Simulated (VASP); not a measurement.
# AlInSb2 (Pm) in VASP: a series of runs

The runs below take AlInSb2 through single point, with PBEsol.

All numbers are computed with VASP 6.6.1; they aren't measurements. Logs are shortened: lines on timing, memory, paths and dates and some standing lists are left out, and cuts for length are marked.

## 1. The cell of the first run

Symmetry: Pm, No. 6, monoclinic system. Conventional cell: a = 4.506 Å, b = 4.506 Å, c = 6.349 Å, α = 90.00°, β = 90.00°, γ = 90.00°. Al (site symmetry m) has 4 Sb at 2.69 to 2.71 Å within 3.6 Å. Within 3.7 Å of In (site symmetry m) lie 4 Sb at 2.79 to 2.84 Å. Within 3.6 Å of Sb (site symmetry m) lie 2 Al at 2.71 Å and 2 In at 2.79 to 2.84 Å. Within 3.6 Å of Sb (site symmetry m) lie 2 Al at 2.69 to 2.70 Å and 2 In at 2.84 Å.

## 2. Single point, PBEsol (atoms displaced along a vibrational mode)

INCAR

```
SYSTEM = AlInSb2
PREC = Accurate
ENCUT = 500
EDIFF = 1E-6
ISMEAR = 0
SIGMA = 0.03
LREAL = .False.
LASPH = .True.
NELM = 120
ALGO = Normal
ISIF = 2
LWAVE = .False.
LCHARG = .True.
GGA = PS
LELF = .True.
LVHAR = .True.
NBANDS = 21
GGA_COMPAT = .False.
```

KPOINTS

```
regular mesh
0
Gamma
  8 8 6
  0 0 0
```

POSCAR

```
AlInSb2
1.0
    4.5061655400      0.0000000000      0.0000000000
    0.0000000000      4.5061655400      0.0000000000
    0.0000000000      0.0000000000      6.3488229900
Al In Sb
1 1 2
Direct
   -0.0443836335      0.0000000000      0.0000000000
    0.5309648369      0.5000000000      0.5000000000
    0.0243698209      0.5000000000      0.2333653700
    0.4562660043      0.0000000000      0.7666346300
```

Potentials or basis: VASP PAW PBE potentials, release 64 (Al, In_d, Sb).

Run with:

```bash
> cat potpaw_PBE.64/Al/POTCAR potpaw_PBE.64/In_d/POTCAR potpaw_PBE.64/Sb/POTCAR > POTCAR
> mpirun -np 1 vasp_std > vasp.out
```

OUTCAR:

```text
SYSTEM = AlInSb2
   PREC = Accurate
   ENCUT = 500
   EDIFF = 1E-6
   ISMEAR = 0
   LREAL = .False.
   LASPH = .True.
   NELM = 120
   ISIF = 2
   GGA = PS

 ion  position               nearest neighbor table
   1  0.956  0.000  0.000-   4 2.69   4 2.70   3 2.71   3 2.71
   2  0.531  0.500  0.500-   3 2.79   4 2.84   4 2.84   3 2.84
   3  0.024  0.500  0.233-   1 2.71   1 2.71   2 2.79   2 2.84
   4  0.456  0.000  0.767-   1 2.69   1 2.70   2 2.84   2 2.84

  LATTYP: Found a simple tetragonal cell.
 ALAT       =     4.5061655400
 C/A-ratio  =     1.4089191650

  Lattice vectors:

 A1 = (   4.5061655400,   0.0000000000,   0.0000000000)
 A2 = (   0.0000000000,   4.5061655400,   0.0000000000)
 A3 = (   0.0000000000,   0.0000000000,   6.3488229900)

Analysis of symmetry for initial positions (statically):
=====================================================================
 Subroutine PRICEL returns:
 Original cell was already a primitive cell.

 Routine SETGRP: Setting up the symmetry group for a
 simple tetragonal supercell.

 Subroutine GETGRP returns: Found  2 space group operations
 (whereof  2 operations were pure point group operations)
 out of a pool of 16 trial point group operations.

The static configuration has the point symmetry C_1h.

Analysis of symmetry for dynamics (positions and initial velocities):
=====================================================================
 Subroutine PRICEL returns:
 Original cell was already a primitive cell.

 Routine SETGRP: Setting up the symmetry group for a
 simple tetragonal supercell.

 Subroutine GETGRP returns: Found  2 space group operations
 (whereof  2 operations were pure point group operations)
 out of a pool of 16 trial point group operations.

The dynamic configuration has the point symmetry C_1h.

 Subroutine INISYM returns: Found  2 space group operations
 (whereof  2 operations are pure point group operations),
 and found     1 'primitive' translations

----------------------------------------------------------------------------------------

                                     Primitive cell

  volume of cell :     128.9162

  direct lattice vectors                    reciprocal lattice vectors
     4.506165540  0.000000000  0.000000000     0.221918168  0.000000000  0.000000000
     0.000000000  4.506165540  0.000000000     0.000000000  0.221918168  0.000000000
     0.000000000  0.000000000  6.348822990     0.000000000  0.000000000  0.157509510

  length of vectors
     4.506165540  4.506165540  6.348822990     0.221918168  0.221918168  0.157509510

  position of ions in fractional coordinates (direct lattice)
     0.955616367  0.000000000  0.000000000
     0.530964837  0.500000000  0.500000000
     0.024369821  0.500000000  0.233365370
     0.456266004  0.000000000  0.766634630

  ion indices of the primitive-cell ions
   primitive index   ion index
                 1           1
                 2           2
                 3           3
                 4           4

----------------------------------------------------------------------------------------

 KPOINTS: regular mesh

Automatic generation of k-mesh.
 Grid dimensions read from file:
 generate k-points for:    8    8    6

 Generating k-lattice:

  Cartesian coordinates                     Fractional coordinates (reciprocal lattice)
     0.027739771  0.000000000  0.000000000     0.125000000  0.000000000  0.000000000
     0.000000000  0.027739771  0.000000000     0.000000000  0.125000000  0.000000000
     0.000000000  0.000000000  0.026251585     0.000000000  0.000000000  0.166666667

  Length of vectors
     0.027739771  0.027739771  0.026251585

  Shift w.r.t. Gamma in fractional coordinates (k-lattice)
     0.000000000  0.000000000  0.000000000

 Subroutine IBZKPT returns following result:
 ===========================================

 Found    130 irreducible k-points:

 Following reciprocal coordinates:
            Coordinates               Weight
  0.000000  0.000000  0.000000      1.000000
  0.125000  0.000000  0.000000      2.000000
  0.000000  0.125000  0.000000      2.000000
  0.250000  0.000000  0.000000      2.000000
  0.000000  0.250000  0.000000      2.000000
  0.375000  0.000000  0.000000      2.000000
[... 16 lines left out ...]
  0.500000  0.375000  0.000000      2.000000
 -0.375000  0.500000  0.000000      2.000000
 [... further k-points ...]
   k-points           NKPTS =    130   k-points in BZ     NKDIM =    130   number of bands    NBANDS=     21
   number of dos      NEDOS =    301   number of ions     NIONS =      4
   total plane-waves  NPLWV =  62208
   dimension x,y,z NGX =    36 NGY =   36 NGZ =   48
   dimension x,y,z NGXF=    72 NGYF=   72 NGZF=   96
   ions per type =               1   1   2
   NGX,Y,Z   is equivalent  to a cutoff of  13.28, 13.28, 12.57 a.u.
   NGXF,Y,Z  is equivalent  to a cutoff of  26.56, 26.56, 25.14 a.u.
 SYSTEM =  AlInSb2
   PREC   = accura    normal or accurate (medium, high low for compatibility)
   ISTART =      0    job   : 0-new  1-cont  2-samecut
   ICHARG =      2    charge: 1-file 2-atom 10-const
   ISPIN  =      1    spin polarized calculation?
   LNONCOLLINEAR =      F non collinear calculations
   LSORBIT =      F    spin-orbit coupling
   LASPH  =      T    aspherical Exc in radial PAW
   ENCUT  =  500.0 eV  36.75 Ry    6.06 a.u.   8.22  8.22 11.58*2*pi/ulx,y,z
   NELM   =    120;   NELMIN=  2; NELMDL= -5     # of ELM steps
   EDIFF  = 0.1E-05   stopping-criterion for ELM
   LREAL  =      F    real-space projection
   EDIFFG = 0.1E-04   stopping-criterion for IOM
   NSW    =      0    number of steps for IOM
   IBRION =     -1    ionic relax: 0-MD 1-quasi-New 2-CG
   NFREE  =      0    steps in history (QN), initial steepest desc. (CG)
   ISIF   =      2    stress and relaxation
   ISYM   =      2    0-nonsym 1-usesym 2-fastsym
   POTIM  = 0.5000    time-step for ionic-motion
   TEBEG  =    0.0;   TEEND  =   0.0 temperature during run
   PSTRESS=    0.0 pullay stress
   NELECT =      26.0000    total number of electrons
   NUPDOWN=      -1.0000    fix difference up-down
   EMIN   =  10.00;   EMAX   =-10.00  energy-range for DOS
   EFERMI =   0.00;   METHOD = LEGACY
   ISMEAR =     0;   SIGMA  =   0.03  broadening in eV -4-tet -1-fermi 0-gaus
   EFERMI_NEDOS =   21; number of points for ismear=-14 and -15
   IALGO  =     38    algorithm
   IMIX   =      4    mixing-type and parameters
     AMIX     =   0.40;   BMIX     =  1.00
     AMIX_MAG =   1.60;   BMIX_MAG =  1.00
  volume/ion in A,a.u.               =      32.23       217.49
  Fermi-wavevector in a.u.,A,eV,Ry     =   0.960056  1.814244 12.540604  0.921708
  Thomas-Fermi vector in A             =   2.089307
   LORBIT       =      0    0 simple, 1 ext, 2 COOP (PROOUT), +10 PAW based schemes
   GGA     = PS    functional components
   LHFCALC =     F    Hartree Fock is set to
   AEXX    =    0.0000 exact exchange contribution
   IVDW    =     0    specifies the selected vdW correction
   LEPSILON=     F    determine dielectric tensor
   LRPA    =     F    only Hartree local field effects (RPA)
 non-spin polarized calculation
 Gauss-broadening in eV      SIGMA  =   0.03
  energy-cutoff  :      500.00
  volume of cell :      128.92
 maximum number of plane-waves:      3320
 NGX is ok and might be reduce to    36
   NGX = 17   NGY = 17   NGZ = 23

 number of electron      26.0000007 magnetization

 Free energy of the ion-electron system (eV)
  ---------------------------------------------------
  ext. energy  EPLUGINS =         0.00000000
  ---------------------------------------------------
  free energy    TOTEN  =       -16.49185139 eV

  energy without entropy =      -16.49185139  energy(sigma->0) =      -16.49185139

 E-fermi :   4.8751     XC(G=0):  -8.7576

 val. band max:        4.6893197610   @ k =   0.0000   0.0000   0.0000
 cond. band min:       5.0220394273   @ k =   0.0000   0.0000   0.0000
 fundamental gap:      0.3327196663
 Fermi energy:         4.8751406712

 k-point     1 :       0.0000    0.0000    0.0000
  band No.  band energies     occupation
      1      -9.7937      2.00000
      2      -9.7390      2.00000
      3      -9.7299      2.00000
      4      -9.6839      2.00000
      5      -9.6756      2.00000
      6      -5.9806      2.00000
[... 13 lines left out ...]
     20      10.3046      0.00000
     21      11.8854      0.00000

 k-point     2 :       0.1250    0.0000    0.0000
  band No.  band energies     occupation
      1      -9.7914      2.00000
      2      -9.7424      2.00000
      3      -9.7296      2.00000
      4      -9.6829      2.00000
      5      -9.6768      2.00000
      6      -5.8881      2.00000
[... 13 lines left out ...]
     20      10.8221      0.00000
     21      11.2236      0.00000

 k-point     3 :       0.0000    0.1250    0.0000
  band No.  band energies     occupation
      1      -9.7905      2.00000
      2      -9.7388      2.00000
      3      -9.7345      2.00000
      4      -9.6828      2.00000
      5      -9.6768      2.00000
      6      -5.8887      2.00000
[... 13 lines left out ...]
     20      10.7280      0.00000
     21      11.3358      0.00000

 k-point     4 :       0.2500    0.0000    0.0000
  band No.  band energies     occupation
      1      -9.7885      2.00000
      2      -9.7484      2.00000
      3      -9.7290      2.00000
      4      -9.6801      2.00000
      5      -9.6798      2.00000
      6      -5.6209      2.00000
[... 13 lines left out ...]
     20      10.4620      0.00000
     21      10.9332      0.00000

 k-point     5 :       0.0000    0.2500    0.0000
  band No.  band energies     occupation
      1      -9.7832      2.00000
      2      -9.7456      2.00000
      3      -9.7379      2.00000
      4      -9.6805      2.00000
      5      -9.6792      2.00000
      6      -5.6231      2.00000
[... 13 lines left out ...]
     20      10.4796      0.00000
     21      11.0244      0.00000
[... 382 lines left out ...]
     20      11.5232      0.00000
     21      11.5965      0.00000

 k-point    22 :       0.3750    0.3750    0.0000
  band No.  band energies     occupation
      1      -9.7835      2.00000
      2      -9.7684      2.00000
      3      -9.7150      2.00000
      4      -9.6915      2.00000
      5      -9.6732      2.00000
      6      -4.5444      2.00000
[... 13 lines left out ...]
     20      11.7210      0.00000
     21      11.9770      0.00000

 k-point    23 :       0.5000    0.3750    0.0000
  band No.  band energies     occupation
      1      -9.7872      2.00000
      2      -9.7683      2.00000
      3      -9.7111      2.00000
      4      -9.6930      2.00000
      5      -9.6723      2.00000
      6      -4.2671      2.00000
[... 13 lines left out ...]
     20      12.3750      0.00000
     21      12.4988      0.00000

 k-point    24 :      -0.3750    0.5000    0.0000
  band No.  band energies     occupation
      1      -9.7819      2.00000
      2      -9.7733      2.00000
      3      -9.7117      2.00000
      4      -9.6930      2.00000
      5      -9.6723      2.00000
      6      -4.2229      2.00000
[... 13 lines left out ...]
     20      12.3937      0.00000
     21      12.4069      0.00000

 [... further k-points ...]
[... 5 lines left out ...]
  --------------------------------------------------------------------------------------
  -------------------------------------------------------------------------------------
  Total       -0.5765457     -0.9382282     -0.6238202      0.0000000      0.0000000     -0.1931629
  in kB       -7.1653397    -11.6603492     -7.7528697      0.0000000      0.0000000     -2.4006382
  external PRESSURE =      -8.8595195 kB  Pullay stress =       0.0000000 kB

 VOLUME and BASIS-vectors are now :
 -----------------------------------------------------------------------------
  energy-cutoff  :      500.00
  volume of cell :      128.92
      direct lattice vectors                 reciprocal lattice vectors
     4.506165540  0.000000000  0.000000000     0.221918168  0.000000000  0.000000000
     0.000000000  4.506165540  0.000000000     0.000000000  0.221918168  0.000000000
     0.000000000  0.000000000  6.348822990     0.000000000  0.000000000  0.157509510

 POSITION                                       TOTAL-FORCE (eV/Angst)
 -----------------------------------------------------------------------------------
      4.30617      0.00000      0.00000         0.061293      0.000000      0.101534
      2.39262      2.25308      3.17441        -0.166262      0.000000      0.143027
      0.10981      2.25308      1.48160        -0.130612      0.000000     -0.096021
      2.05601      0.00000      4.86723         0.235581      0.000000     -0.148539
 -----------------------------------------------------------------------------------
    total drift:                               -0.000702      0.000000      0.000033

  FREE ENERGIE OF THE ION-ELECTRON SYSTEM (eV)
  ---------------------------------------------------
  free  energy   TOTEN  =       -16.4918513922 eV

  energy  without entropy=      -16.4918513922  energy(sigma->0) =      -16.49185139
```

Run time: 4.6 min. Hardware: 1 thread of Oxide Virtual Turin-like, shared host; peak memory 0.45 GiB.

What came out:

* Free energy: -16.4919 eV
* Pressure: -0.9 GPa
* Largest force: 0.278 eV/Å
* Band gap on the k mesh: 0.33 eV

Forces on the atoms (eV/Å):
```
Al   0.061  0.000  0.102
In  -0.166  0.000  0.143
Sb  -0.131  0.000 -0.096
Sb   0.236  0.000 -0.149
```

Caveat: the cell differs from its parent crystal (atoms displaced along a vibrational mode); semilocal functionals underestimate gaps, and a narrow one can read as zero; the PAW data sets were made with another functional, which shifts forces and pressure a little; spin-orbit coupling is left out, which moves the levels of the heavy elements.

## 3. Single point, PBEsol (atoms displaced along a vibrational mode)

INCAR

```
PREC = Accurate
ENCUT = 500
EDIFF = 1E-6
ISMEAR = 0
SIGMA = 0.03
LREAL = F
LASPH = T
NELM = 120
ALGO = Normal
ISIF = 2
LWAVE = F
LCHARG = F
GGA = PS
NBANDS = 21
GGA_COMPAT = F
```

KPOINTS

```
Automatic mesh
0
Gamma
  8 8 6
```

POSCAR

```
AlInSb2
1.0
    4.5061655400      0.0000000000      0.0000000000
    0.0000000000      4.5061655400      0.0000000000
    0.0000000000      0.0000000000      6.3488229900
Al In Sb
1 1 2
Direct
    0.0332877252      0.0000000000      0.0000000000
    0.4767763723      0.5000000000      0.5000000000
   -0.0182773657      0.5000000000      0.2333653700
    0.5328004968      0.0000000000      0.7666346300
```

Potentials or basis: VASP PAW PBE potentials, release 64 (Al, In_d, Sb).

Run with:

```bash
> cat potpaw_PBE.64/Al/POTCAR potpaw_PBE.64/In_d/POTCAR potpaw_PBE.64/Sb/POTCAR > POTCAR
> mpirun -np 1 vasp_std > vasp.out
```

OUTCAR:

```text
PREC = Accurate
   ENCUT = 500
   EDIFF = 1E-6
   ISMEAR = 0
   LREAL = F
   LASPH = T
   NELM = 120
   ISIF = 2
   GGA = PS

 ion  position               nearest neighbor table
   1  0.033  0.000  0.000-   4 2.69   4 2.70   3 2.71   3 2.71
   2  0.477  0.500  0.500-   3 2.80   4 2.83   4 2.83   3 2.84
   3  0.982  0.500  0.233-   1 2.71   1 2.71   2 2.80   2 2.84
   4  0.533  0.000  0.767-   1 2.69   1 2.70   2 2.83   2 2.83

  LATTYP: Found a simple tetragonal cell.
 ALAT       =     4.5061655400
[... 767 lines left out ...]
     20      12.3972      0.00000
     21      12.4077      0.00000

 [... further k-points ...]
[... 5 lines left out ...]
  --------------------------------------------------------------------------------------
  -------------------------------------------------------------------------------------
  Total       -0.5433556     -0.7556628     -0.5381840      0.0000000      0.0000000      0.1422199
  in kB       -6.7528523     -9.3914175     -6.6885795      0.0000000      0.0000000      1.7675162
  external PRESSURE =      -7.6109497 kB  Pullay stress =       0.0000000 kB

 VOLUME and BASIS-vectors are now :
 -----------------------------------------------------------------------------
  energy-cutoff  :      500.00
  volume of cell :      128.92
      direct lattice vectors                 reciprocal lattice vectors
     4.506165540  0.000000000  0.000000000     0.221918168  0.000000000  0.000000000
     0.000000000  4.506165540  0.000000000     0.000000000  0.221918168  0.000000000
     0.000000000  0.000000000  6.348822990     0.000000000  0.000000000  0.157509510

 POSITION                                       TOTAL-FORCE (eV/Angst)
 -----------------------------------------------------------------------------------
      0.15000      0.00000      0.00000        -0.041191      0.000000      0.058150
      2.14843      2.25308      3.17441         0.118137      0.000000      0.082404
      4.42380      2.25308      1.48160         0.091971      0.000000     -0.040398
      2.40089      0.00000      4.86723        -0.168916      0.000000     -0.100156
 -----------------------------------------------------------------------------------
    total drift:                               -0.000291      0.000000      0.000014

  FREE ENERGIE OF THE ION-ELECTRON SYSTEM (eV)
  ---------------------------------------------------
  free  energy   TOTEN  =       -16.5123294315 eV

  energy  without entropy=      -16.5123294315  energy(sigma->0) =      -16.51232943
```

It took 4.2 min on 1 thread of Oxide Virtual Turin-like, shared host; peak memory 0.46 GiB.

What came out:

* Free energy: -16.5123 eV
* Pressure: -0.8 GPa
* Largest force: 0.196 eV/Å
* Band gap on the k mesh: 0.37 eV

Forces on the atoms (eV/Å):
```
Al  -0.041  0.000  0.058
In   0.118  0.000  0.082
Sb   0.092  0.000 -0.040
Sb  -0.169  0.000 -0.100
```

Stress tensor (GPa, compression positive):
```
-0.68  0.00  0.18
 0.00 -0.94  0.00
 0.18  0.00 -0.67
```

Levels at points of the mesh, in eV from the valence-band top:
```csv
k point,band 10,band 11,band 12,band 13,band 14,band 15,band 16,band 17
"(0.00, 0.00, 0.00)",-2.28,-0.22,-0.11,0.00,0.37,1.25,1.31,2.92
"(0.50, 0.00, 0.00)",-2.91,-2.65,-1.31,-0.81,1.85,2.43,4.24,4.24
"(0.00, 0.50, 0.00)",-2.88,-2.64,-1.35,-0.86,1.83,2.40,4.23,4.29
"(0.50, 0.50, 0.00)",-2.33,-2.20,-2.19,-2.09,0.76,1.15,1.16,1.71
"(0.00, 0.00, 0.50)",-1.72,-1.69,-1.22,-1.18,1.34,1.59,2.52,2.82
"(0.50, 0.00, 0.50)",-1.27,-1.02,-0.94,-0.71,0.56,0.88,3.42,3.56
"(0.00, 0.50, 0.50)",-1.31,-0.98,-0.91,-0.76,0.56,0.86,3.38,3.53
"(0.50, 0.50, 0.50)",-3.06,-2.86,-2.72,-2.71,3.48,3.64,4.00,4.17
```

Caveat: the cell differs from its parent crystal (atoms displaced along a vibrational mode); semilocal functionals underestimate gaps, and a narrow one can read as zero; the PAW data sets were made with another functional, which shifts forces and pressure a little; spin-orbit coupling is left out, which moves the levels of the heavy elements. A k mesh can miss the band edges.

(Part 1 of 2 ends here.)
